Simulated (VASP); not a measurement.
# ZnIn2S4 (Fd-3m) in VASP: further runs

Runs on ZnIn2S4. Level: PBE. Tasks: electric field gradients.

Everything below comes from runs of VASP 6.6.1. Logs are shortened: lines on timing, memory, paths and dates and some standing lists are left out, and cuts for length are marked.

## (1) Starting point

The structure is cubic, space group Fd-3m (No. 227). The conventional cell has a = 10.752 Å, b = 10.752 Å, c = 10.752 Å, α = 90.00°, β = 90.00°, γ = 90.00°. Around Zn (site symmetry -43m) lie 4 S at 2.41 Å. Around In (site symmetry -3m) lie 6 S at 2.64 Å. S (site symmetry 3m) has 1 Zn at 2.41 Å and 3 In at 2.64 Å as nearest neighbours.

The cell comes from a database or a generator and needn't be the stable form of this composition.

## (2) Electric field gradients, PBE

INCAR reads:

```
SYSTEM = ZnIn2S4
PREC = Accurate ; ENCUT = 520
EDIFF = 1E-8 ; ISMEAR = -1
SIGMA = 0.02 ; LREAL = .False.
LASPH = .True. ; NELM = 100
ALGO = Fast ; ISIF = 2
LWAVE = .False. ; LCHARG = .False.
GGA = PE ; LEFG = .True.
NBANDS = 75
```

KPOINTS reads:

```
regular mesh
0
Gamma
  5 5 5
  0 0 0
```

POSCAR reads:

```
ZnIn2S4
1.0
    0.0000000000      5.3761630000      5.3761630000
    5.3761630000      0.0000000000      5.3761630000
    5.3761630000      5.3761630000      0.0000000000
Zn In S
2 4 8
Direct
    0.7500000000      0.7500000000      0.7500000000
    0.5000000000      0.5000000000      0.5000000000
    0.6250000000      0.1250000000      0.1250000000
    0.1250000000      0.1250000000      0.1250000000
    0.1250000000      0.6250000000      0.1250000000
    0.1250000000      0.1250000000      0.6250000000
    0.3706120000      0.3706120000      0.3706120000
    0.3618360000      0.8793880000      0.8793880000
    0.8793880000      0.8793880000      0.3618360000
    0.8793880000      0.3618360000      0.8793880000
    0.3706120000      0.3706120000      0.8881640000
    0.3706120000      0.8881640000      0.3706120000
    0.8793880000      0.8793880000      0.8793880000
    0.8881640000      0.3706120000      0.3706120000
```

Potentials or basis: VASP PAW PBE potentials, release 64 (Zn, In_d, S).

The run is started by

```bash
cat potpaw_PBE.64/Zn/POTCAR potpaw_PBE.64/In_d/POTCAR potpaw_PBE.64/S/POTCAR > POTCAR
mpirun -np 1 vasp_std > vasp.out
```

OUTCAR:

```text
SYSTEM = ZnIn2S4
   PREC = Accurate
   ENCUT = 520
   EDIFF = 1E-8
   ISMEAR = -1
   LREAL = .False.
   LASPH = .True.
   NELM = 100
   ISIF = 2
   GGA = PE

 ion  position               nearest neighbor table
   1  0.750  0.750  0.750-  13 2.41   9 2.41  10 2.41   8 2.41
   2  0.500  0.500  0.500-   7 2.41  11 2.41  12 2.41  14 2.41
   3  0.625  0.125  0.125-   9 2.64  10 2.64  11 2.64  12 2.64   7 2.64  13 2.64   4 3.80   6 3.80
                             5 3.80   4 3.80   5 3.80   6 3.80
   4  0.125  0.125  0.125-   8 2.64  10 2.64  12 2.64  14 2.64   9 2.64  11 2.64   3 3.80   5 3.80
                             6 3.80   6 3.80   5 3.80   3 3.80
   5  0.125  0.625  0.125-   8 2.64   9 2.64  11 2.64  14 2.64  13 2.64   7 2.64   4 3.80   6 3.80
                             3 3.80   4 3.80   6 3.80   3 3.80
   6  0.125  0.125  0.625-   8 2.64  10 2.64  12 2.64  14 2.64  13 2.64   7 2.64   4 3.80   3 3.80
                             4 3.80   5 3.80   5 3.80   3 3.80
   7  0.371  0.371  0.371-   2 2.41   3 2.64   5 2.64   6 2.64
   8  0.362  0.879  0.879-   1 2.41   5 2.64   6 2.64   4 2.64
   9  0.879  0.879  0.362-   1 2.41   3 2.64   5 2.64   4 2.64
  10  0.879  0.362  0.879-   1 2.41   3 2.64   6 2.64   4 2.64
  11  0.371  0.371  0.888-   2 2.41   3 2.64   5 2.64   4 2.64
  12  0.371  0.888  0.371-   2 2.41   3 2.64   6 2.64   4 2.64
  13  0.879  0.879  0.879-   1 2.41   3 2.64   5 2.64   6 2.64
  14  0.888  0.371  0.371-   2 2.41   5 2.64   6 2.64   4 2.64

  LATTYP: Found a face centered cubic cell.
 ALAT       =    10.7523260000

  Lattice vectors:

 A1 = (   0.0000000000,   5.3761630000,   5.3761630000)
 A2 = (   5.3761630000,   0.0000000000,   5.3761630000)
 A3 = (   5.3761630000,   5.3761630000,   0.0000000000)

Analysis of symmetry for initial positions (statically):
=====================================================================
 Subroutine PRICEL returns:
 Original cell was already a primitive cell.

 Routine SETGRP: Setting up the symmetry group for a
 face centered cubic supercell.

 Subroutine GETGRP returns: Found 48 space group operations
 (whereof 24 operations were pure point group operations)
 out of a pool of 48 trial point group operations.

The static configuration has the point symmetry T_d .
 The point group associated with its full space group is O_h .

Analysis of symmetry for dynamics (positions and initial velocities):
=====================================================================
 Subroutine PRICEL returns:
 Original cell was already a primitive cell.

 Routine SETGRP: Setting up the symmetry group for a
[... 967 lines left out ...]
      1.34404      4.03212      4.03212         0.000000      0.000000      0.000000
      1.34404      1.34404      1.34404         0.000000     -0.000000      0.000000
      4.03212      1.34404      4.03212         0.000000     -0.000000      0.000000
      4.03212      4.03212      1.34404         0.000000      0.000000      0.000000
      3.98494      3.98494      3.98494         0.001978      0.001978      0.001978
      9.45547      6.67302      6.67302        -0.001978      0.001978      0.001978
      6.67302      6.67302      9.45547         0.001978      0.001978     -0.001978
      6.67302      9.45547      6.67302         0.001978     -0.001978      0.001978
      6.76738      6.76738      3.98494        -0.001978     -0.001978      0.001978
      6.76738      3.98494      6.76738        -0.001978      0.001978     -0.001978
      9.45547      9.45547      9.45547        -0.001978     -0.001978     -0.001978
      3.98494      6.76738      6.76738         0.001978     -0.001978     -0.001978
 -----------------------------------------------------------------------------------
    total drift:                               -0.000000      0.000000      0.000000

  FREE ENERGIE OF THE ION-ELECTRON SYSTEM (eV)
  ---------------------------------------------------
  free  energy   TOTEN  =       -54.0355411295 eV

  energy  without entropy=      -54.0355411295  energy(sigma->0) =      -54.03554113

 Electric field gradients (V/A^2)
---------------------------------------------------------------------
 ion       V_xx      V_yy      V_zz      V_xy      V_xz      V_yz
---------------------------------------------------------------------
   1       0.000     0.000    -0.000     0.002     0.002     0.002
   2       0.000     0.000    -0.000     0.002     0.002     0.002
   3       0.000    -0.000    -0.000     4.218     4.218    -4.216
   4       0.000    -0.000    -0.000    -4.216    -4.216    -4.216
   5      -0.000     0.000    -0.000     4.218    -4.216     4.218
   6      -0.000    -0.000     0.000    -4.216     4.218     4.218
   7      -0.000    -0.000     0.000    21.650    21.650    21.650
   8      -0.000     0.000     0.000   -21.651   -21.651    21.650
   9       0.000     0.000    -0.000    21.650   -21.651   -21.651
  10       0.000    -0.000     0.000   -21.651    21.650   -21.651
  11       0.000     0.000    -0.000    21.650   -21.651   -21.651
  12       0.000    -0.000     0.000   -21.651    21.650   -21.651
  13      -0.000    -0.000     0.000    21.650    21.650    21.650
  14      -0.000     0.000     0.000   -21.651   -21.651    21.650
---------------------------------------------------------------------

 Electric field gradients after diagonalization (V/A^2)
 (convention: |V_zz| > |V_xx| > |V_yy|)
----------------------------------------------------------------------
 ion       V_xx      V_yy      V_zz     asymmetry (V_yy - V_xx)/ V_zz
----------------------------------------------------------------------
   1      -0.002    -0.002     0.004       0.000
   2      -0.002    -0.002     0.004       0.000
   3       4.218     4.216    -8.434       0.000
   4       4.216     4.216    -8.433       0.000
   5       4.218     4.216    -8.434       0.000
   6       4.218     4.216    -8.434       0.000
   7     -21.650   -21.650    43.300       0.000
   8     -21.651   -21.650    43.301       0.000
   9     -21.651   -21.650    43.301       0.000
  10     -21.651   -21.650    43.301       0.000
  11     -21.651   -21.650    43.301       0.000
  12     -21.651   -21.650    43.301       0.000
  13     -21.650   -21.650    43.300       0.000
  14     -21.651   -21.650    43.301       0.000
----------------------------------------------------------------------

           NMR quadrupolar parameters

 Cq : quadrupolar parameter    Cq=e*Q*V_zz/h
 eta: asymmetry parameters     (V_yy - V_xx)/ V_zz
 Q  : nuclear electric quadrupole moment in mb (millibarn)
----------------------------------------------------------------------
 ion       Cq(MHz)       eta       Q (mb)
----------------------------------------------------------------------
   1       0.000       0.000       1.000
   2       0.000       0.000       1.000
   3      -0.020       0.000       1.000
   4      -0.020       0.000       1.000
   5      -0.020       0.000       1.000
   6      -0.020       0.000       1.000
   7       0.105       0.000       1.000
   8       0.105       0.000       1.000
   9       0.105       0.000       1.000
  10       0.105       0.000       1.000
  11       0.105       0.000       1.000
  12       0.105       0.000       1.000
  13       0.105       0.000       1.000
  14       0.105       0.000       1.000
----------------------------------------------------------------------
```

Run time: 13 min. Hardware: 1 thread of Intel Xeon Platinum 8488C (Sapphire Rapids), shared host; peak memory 0.58 GiB.

Results:

- Free energy: -54.0355 eV
- Pressure: -0.2 GPa
- Largest force: 0.003 eV/Å
- Band gap on the k mesh: 1.11 eV, indirect (least direct gap 1.19 eV)

Forces in eV/Å, atoms in the order of the input:
```
Zn   0.000  0.000  0.000
Zn   0.000  0.000  0.000
In   0.000  0.000  0.000
In   0.000  0.000  0.000
In   0.000  0.000  0.000
In   0.000  0.000  0.000
S    0.002  0.002  0.002
S   -0.002  0.002  0.002
S    0.002  0.002 -0.002
S    0.002 -0.002  0.002
S   -0.002 -0.002  0.002
S   -0.002  0.002 -0.002
S   -0.002 -0.002 -0.002
S    0.002 -0.002 -0.002
```

Levels at points of the mesh, in eV from the valence-band top:
| k point | band 58 | band 59 | band 60 | band 61 | band 62 | band 63 | band 64 | band 65 | band 66 | band 67 |
| --- | --- | --- | --- | --- | --- | --- | --- | --- | --- | --- |
| (0.00, 0.00, 0.00) | -0.11 | -0.11 | -0.08 | -0.08 | -0.08 | 1.11 | 1.75 | 1.75 | 1.75 | 2.12 |

Electric field gradients, principal values (V/Å²):
```tsv
atom	Vxx	Vyy	Vzz
1 Zn	-0.002	-0.002	0.004
2 Zn	-0.002	-0.002	0.004
3 In	4.216	4.218	-8.434
4 In	4.216	4.216	-8.433
5 In	4.216	4.218	-8.434
6 In	4.216	4.218	-8.434
7 S	-21.650	-21.650	43.300
8 S	-21.650	-21.651	43.301
9 S	-21.650	-21.651	43.301
10 S	-21.650	-21.651	43.301
11 S	-21.650	-21.651	43.301
12 S	-21.650	-21.651	43.301
13 S	-21.650	-21.650	43.300
14 S	-21.650	-21.651	43.301
```

Caveat: spin-orbit coupling is left out, which moves the levels of the heavy elements; an odd mesh through Γ misses points on the zone boundary, where band edges often lie.

## (3) Electric field gradients, PBE

INCAR reads:

```
  PREC = Accurate
  ENCUT = 520
  EDIFF = 1E-8
  ISMEAR = 0
  SIGMA = 0.01
  LREAL = False
  LASPH = True
  NELM = 100
  ALGO = Fast
  ISIF = 2
  LWAVE = False
  LCHARG = False
  GGA = PE
  LEFG = True
  NBANDS = 75
```

KPOINTS reads:

```
regular mesh
0
Gamma
  3 3 3
```

POSCAR is that of step 2.

Potentials or basis: VASP PAW PBE potentials, release 64 (Zn, In_d, S).

The run is started by

```bash
cat potpaw_PBE.64/Zn/POTCAR potpaw_PBE.64/In_d/POTCAR potpaw_PBE.64/S/POTCAR > POTCAR
mpirun -np 1 vasp_std > vasp.out
```

OUTCAR:

```text
PREC = Accurate
   ENCUT = 520
   EDIFF = 1E-8
   ISMEAR = 0
   LREAL = False
   LASPH = True
   NELM = 100
   ISIF = 2
   GGA = PE

 ion  position               nearest neighbor table
   1  0.750  0.750  0.750-  13 2.41   9 2.41  10 2.41   8 2.41
   2  0.500  0.500  0.500-   7 2.41  11 2.41  12 2.41  14 2.41
   3  0.625  0.125  0.125-   9 2.64  10 2.64  11 2.64  12 2.64   7 2.64  13 2.64   4 3.80   6 3.80
                             5 3.80   4 3.80   5 3.80   6 3.80
   4  0.125  0.125  0.125-   8 2.64  10 2.64  12 2.64  14 2.64   9 2.64  11 2.64   3 3.80   5 3.80
                             6 3.80   6 3.80   5 3.80   3 3.80
   5  0.125  0.625  0.125-   8 2.64   9 2.64  11 2.64  14 2.64  13 2.64   7 2.64   4 3.80   6 3.80
                             3 3.80   4 3.80   6 3.80   3 3.80
   6  0.125  0.125  0.625-   8 2.64  10 2.64  12 2.64  14 2.64  13 2.64   7 2.64   4 3.80   3 3.80
                             4 3.80   5 3.80   5 3.80   3 3.80
   7  0.371  0.371  0.371-   2 2.41   3 2.64   5 2.64   6 2.64
   8  0.362  0.879  0.879-   1 2.41   5 2.64   6 2.64   4 2.64
   9  0.879  0.879  0.362-   1 2.41   3 2.64   5 2.64   4 2.64
  10  0.879  0.362  0.879-   1 2.41   3 2.64   6 2.64   4 2.64
  11  0.371  0.371  0.888-   2 2.41   3 2.64   5 2.64   4 2.64
  12  0.371  0.888  0.371-   2 2.41   3 2.64   6 2.64   4 2.64
  13  0.879  0.879  0.879-   1 2.41   3 2.64   5 2.64   6 2.64
  14  0.888  0.371  0.371-   2 2.41   5 2.64   6 2.64   4 2.64

  LATTYP: Found a face centered cubic cell.
 ALAT       =    10.7523260000

  Lattice vectors:

 A1 = (   0.0000000000,   5.3761630000,   5.3761630000)
 A2 = (   5.3761630000,   0.0000000000,   5.3761630000)
 A3 = (   5.3761630000,   5.3761630000,   0.0000000000)

Analysis of symmetry for initial positions (statically):
=====================================================================
 Subroutine PRICEL returns:
 Original cell was already a primitive cell.

 Routine SETGRP: Setting up the symmetry group for a
 face centered cubic supercell.

 Subroutine GETGRP returns: Found 48 space group operations
 (whereof 24 operations were pure point group operations)
 out of a pool of 48 trial point group operations.

The static configuration has the point symmetry T_d .
[... 521 lines left out ...]
    total drift:                               -0.000000      0.000000      0.000000

  FREE ENERGIE OF THE ION-ELECTRON SYSTEM (eV)
  ---------------------------------------------------
  free  energy   TOTEN  =       -53.9993456353 eV

  energy  without entropy=      -53.9993456353  energy(sigma->0) =      -53.99934564

 Electric field gradients (V/A^2)
---------------------------------------------------------------------
 ion       V_xx      V_yy      V_zz      V_xy      V_xz      V_yz
---------------------------------------------------------------------
   1      -0.000     0.000     0.000     0.002     0.002     0.002
   2      -0.000     0.000     0.000     0.002     0.002     0.002
   3       0.000    -0.000    -0.000     4.079     4.079    -4.077
   4       0.000    -0.000     0.000    -4.078    -4.078    -4.078
   5      -0.000     0.000    -0.000     4.079    -4.077     4.079
   6      -0.000    -0.000     0.000    -4.077     4.079     4.079
   7      -0.000    -0.000    -0.000    21.472    21.472    21.472
   8      -0.000     0.000     0.000   -21.473   -21.473    21.472
   9       0.000     0.000    -0.000    21.472   -21.473   -21.473
  10       0.000    -0.000     0.000   -21.473    21.472   -21.473
  11       0.000     0.000    -0.000    21.472   -21.473   -21.473
  12       0.000    -0.000     0.000   -21.473    21.472   -21.473
  13       0.000    -0.000    -0.000    21.472    21.472    21.472
  14      -0.000     0.000     0.000   -21.473   -21.473    21.472
---------------------------------------------------------------------

 Electric field gradients after diagonalization (V/A^2)
 (convention: |V_zz| > |V_xx| > |V_yy|)
----------------------------------------------------------------------
 ion       V_xx      V_yy      V_zz     asymmetry (V_yy - V_xx)/ V_zz
----------------------------------------------------------------------
   1      -0.002    -0.002     0.004       0.000
   2      -0.002    -0.002     0.004       0.000
   3       4.080     4.077    -8.157       0.000
   4       4.078     4.078    -8.156       0.000
   5       4.080     4.077    -8.157       0.000
   6       4.080     4.077    -8.157       0.000
   7     -21.472   -21.472    42.944       0.000
   8     -21.473   -21.472    42.945       0.000
   9     -21.473   -21.472    42.945       0.000
  10     -21.473   -21.472    42.945       0.000
  11     -21.473   -21.472    42.945       0.000
  12     -21.473   -21.472    42.945       0.000
  13     -21.472   -21.472    42.944       0.000
  14     -21.473   -21.472    42.945       0.000
----------------------------------------------------------------------

           NMR quadrupolar parameters

 Cq : quadrupolar parameter    Cq=e*Q*V_zz/h
 eta: asymmetry parameters     (V_yy - V_xx)/ V_zz
 Q  : nuclear electric quadrupole moment in mb (millibarn)
----------------------------------------------------------------------
 ion       Cq(MHz)       eta       Q (mb)
----------------------------------------------------------------------
   1       0.000       0.000       1.000
   2       0.000       0.000       1.000
   3      -0.020       0.000       1.000
   4      -0.020       0.000       1.000
   5      -0.020       0.000       1.000
   6      -0.020       0.000       1.000
   7       0.104       0.000       1.000
   8       0.104       0.000       1.000
   9       0.104       0.000       1.000
  10       0.104       0.000       1.000
  11       0.104       0.000       1.000
  12       0.104       0.000       1.000
  13       0.104       0.000       1.000
  14       0.104       0.000       1.000
----------------------------------------------------------------------
```

OSZICAR:

```text
N       E                     dE             d eps       ncg     rms          rms(c)
DAV:   1     0.135956997888E+04    0.13596E+04   -0.54492E+04   600   0.192E+03
DAV:   2     0.206246514859E+03   -0.11533E+04   -0.11189E+04   600   0.512E+02
DAV:   3    -0.335065857148E+02   -0.23975E+03   -0.22939E+03   684   0.216E+02
[... 21 lines left out ...]
RMM:  25    -0.539993457735E+02   -0.69038E-07   -0.14898E-07   747   0.110E-03    0.126E-02
RMM:  26    -0.539993457340E+02    0.39505E-07   -0.32409E-08   542   0.727E-04    0.103E-02
RMM:  27    -0.539993456953E+02    0.38692E-07   -0.36661E-07   789   0.134E-03    0.115E-03
RMM:  28    -0.539993456395E+02    0.55801E-07   -0.23603E-08   476   0.697E-04    0.127E-03
RMM:  29    -0.539993456353E+02    0.41564E-08   -0.74204E-09   396   0.433E-04
   1 F= -.53999346E+02 E0= -.53999346E+02  d E =-.544503E-12
```

stdout:

```text
POSCAR found type information on POSCAR ZnInS
 POSCAR found :  3 types and      14 ions
 scaLAPACK will be used
 LDA part: xc-table for (Slater+PW92), standard interpolation
 POSCAR, INCAR and KPOINTS ok, starting setup
 FFT: planning ... GRIDC
 FFT: planning ... GRID_SOFT
 FFT: planning ... GRID
 WAVECAR not read
 entering main loop
ion   1

ion   2

ion   3

ion   4

ion   5

ion   6

ion   7

ion   8

ion   9

ion  10

ion  11

ion  12

ion  13

ion  14
```

It took 6 min on 1 thread of Intel Xeon Platinum 8488C (Sapphire Rapids), shared host; peak memory 0.53 GiB.

What came out:

```yaml
Free_energy: -53.9993 eV
Pressure: -0.2 GPa
Band_gap_on_the_k_mesh: 1.11 eV, indirect (least direct gap 1.19 eV)
```

Levels at points of the mesh, in eV from the valence-band top:
```csv
k point,band 58,band 59,band 60,band 61,band 62,band 63,band 64,band 65,band 66,band 67
"(0.00, 0.00, 0.00)",-0.11,-0.11,-0.09,-0.09,-0.09,1.11,1.74,1.74,1.74,2.11
```

Electric field gradients, principal values (V/Å²):
```csv
atom,Vxx,Vyy,Vzz
1 Zn,-0.002,-0.002,0.004
2 Zn,-0.002,-0.002,0.004
3 In,4.077,4.080,-8.157
4 In,4.078,4.078,-8.156
5 In,4.077,4.080,-8.157
6 In,4.077,4.080,-8.157
7 S,-21.472,-21.472,42.944
8 S,-21.472,-21.473,42.945
9 S,-21.472,-21.473,42.945
10 S,-21.472,-21.473,42.945
11 S,-21.472,-21.473,42.945
12 S,-21.472,-21.473,42.945
13 S,-21.472,-21.472,42.944
14 S,-21.472,-21.473,42.945
```

Caveat: spin-orbit coupling is left out, which moves the levels of the heavy elements; an odd mesh through Γ misses points on the zone boundary, where band edges often lie.
